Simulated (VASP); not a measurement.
# GaAs: convergence, charges projected on sites

GaAs, F-43m (no. 216), 2 atoms in the cell. PBEsol, site projections; PAW potentials As, Ga_d (PBE set). VASP 6.6.1.

Wanted: projected electrons within 0.01 e.

POSCAR:
```
GaAs
1.0
    0.0000000000      2.8268500000      2.8268500000
    2.8268500000      0.0000000000      2.8268500000
    2.8268500000      2.8268500000      0.0000000000
As Ga
1 1
Direct
    0.7500000000      0.7500000000      0.7500000000
    0.0000000000      0.0000000000      0.0000000000
```

The series start from Cutoff ENCUT (eV): 500; k mesh: 7 × 7 × 7; PREC: Accurate. Each series keeps the choices made before it, and each single choice may use up half of a tolerance. Times cover all steps of a run.

## Cutoff ENCUT (eV)

| Cutoff ENCUT (eV) | Projected electrons, largest deviation (e) | Time (s) |
|---|---|---|
| 300 | 0.001 | 6.1 |
| 400 | 0.000 | 8.1 |
| 500 | 0.001 | 9.6 |
| 700 (reference) | 0.000 | 15 |

Chosen: 300, the loosest value from which every tighter one stays within half of the tolerance.

## k mesh

| k mesh | Projected electrons, largest deviation (e) | Time (s) |
|---|---|---|
| 3 × 3 × 3 | 0.032 | 4.1 |
| 5 × 5 × 5 | 0.005 | 4.8 |
| 7 × 7 × 7 | 0.001 | 6.1 |
| 9 × 9 × 9 | 0.000 | 8.0 |
| 12 × 12 × 12 (reference) | 0.000 | 12 |

Chosen: 5 × 5 × 5.

## PREC

| PREC | Projected electrons, largest deviation (e) | Time (s) |
|---|---|---|
| Accurate | 0.000 | 4.8 |
| Normal | 0.000 | 3.8 |
| Single | 0.001 | 3.9 |

Chosen: Normal; it saves 1.0 s of 4.8, less than 30 %.

## All choices together

| Input | Projected electrons, largest deviation (e) | Time (s) |
|---|---|---|
| program defaults, k points 0.5 per Å apart (naive) | 0.013 | 2.2 |
| chosen settings | 0.005 | 3.8 |
| reference settings throughout | 0.000 | 36 |

The tolerance is met.

Values of the reference run: Projected electrons: 2.833, 11.68 e.

## The input

INCAR.step1:
```
SYSTEM = GaAs
PREC     = Normal         ! precision mode
ENCUT    = 300            ! plane-wave cutoff, eV
EDIFF    = 1E-6           ! SCF threshold, eV
ISMEAR   = 0              ! smearing method
SIGMA    = 0.02           ! smearing width, eV
LASPH    = .True.         ! aspherical terms in the spheres
LREAL    = .False.        ! projectors in reciprocal space
ALGO     = Normal         ! electronic algorithm
NELM     = 120            ! most SCF steps
LWAVE    = .True.         ! write WAVECAR
LCHARG   = .False.        ! write CHGCAR
NBANDS   = 16             ! bands
KPAR     = 2            
GGA      = PS             ! functional
```

INCAR.step2, as INCAR.step1 but for:
```
- ALGO = Normal
- NELM = 120
- LWAVE = .True.
+ ALGO = None
+ NELM = 1
+ ISTART = 1
+ LWAVE = .False.
+ LORBIT = 11
```

INCAR.step3, as INCAR.step2 but for:
```
- LORBIT = 11
+ LORBIT = 1
+ RWIGS = 1.190 1.220
```

KPOINTS:
```
Automatic mesh
0
Gamma
  5 5 5
  0 0 0
```

Commands (each step's output is kept before the next begins):
```
cat potpaw_PBE.64/As/POTCAR potpaw_PBE.64/Ga_d/POTCAR > POTCAR
cp INCAR.step1 INCAR
mpirun -np 2 vasp_std > vasp.out
cp INCAR.step2 INCAR
mpirun -np 2 vasp_std > vasp.out
cp INCAR.step3 INCAR
mpirun -np 2 vasp_std > vasp.out
```

Limits: no moments are computed without spin; projected charges hang on the spheres or projectors and don't add up to the electrons in the cell.

The chosen input took VASP 6.6.1 3.8 s on 2 cores (AMD EPYC 7R13 (Zen 3)), a shared host.
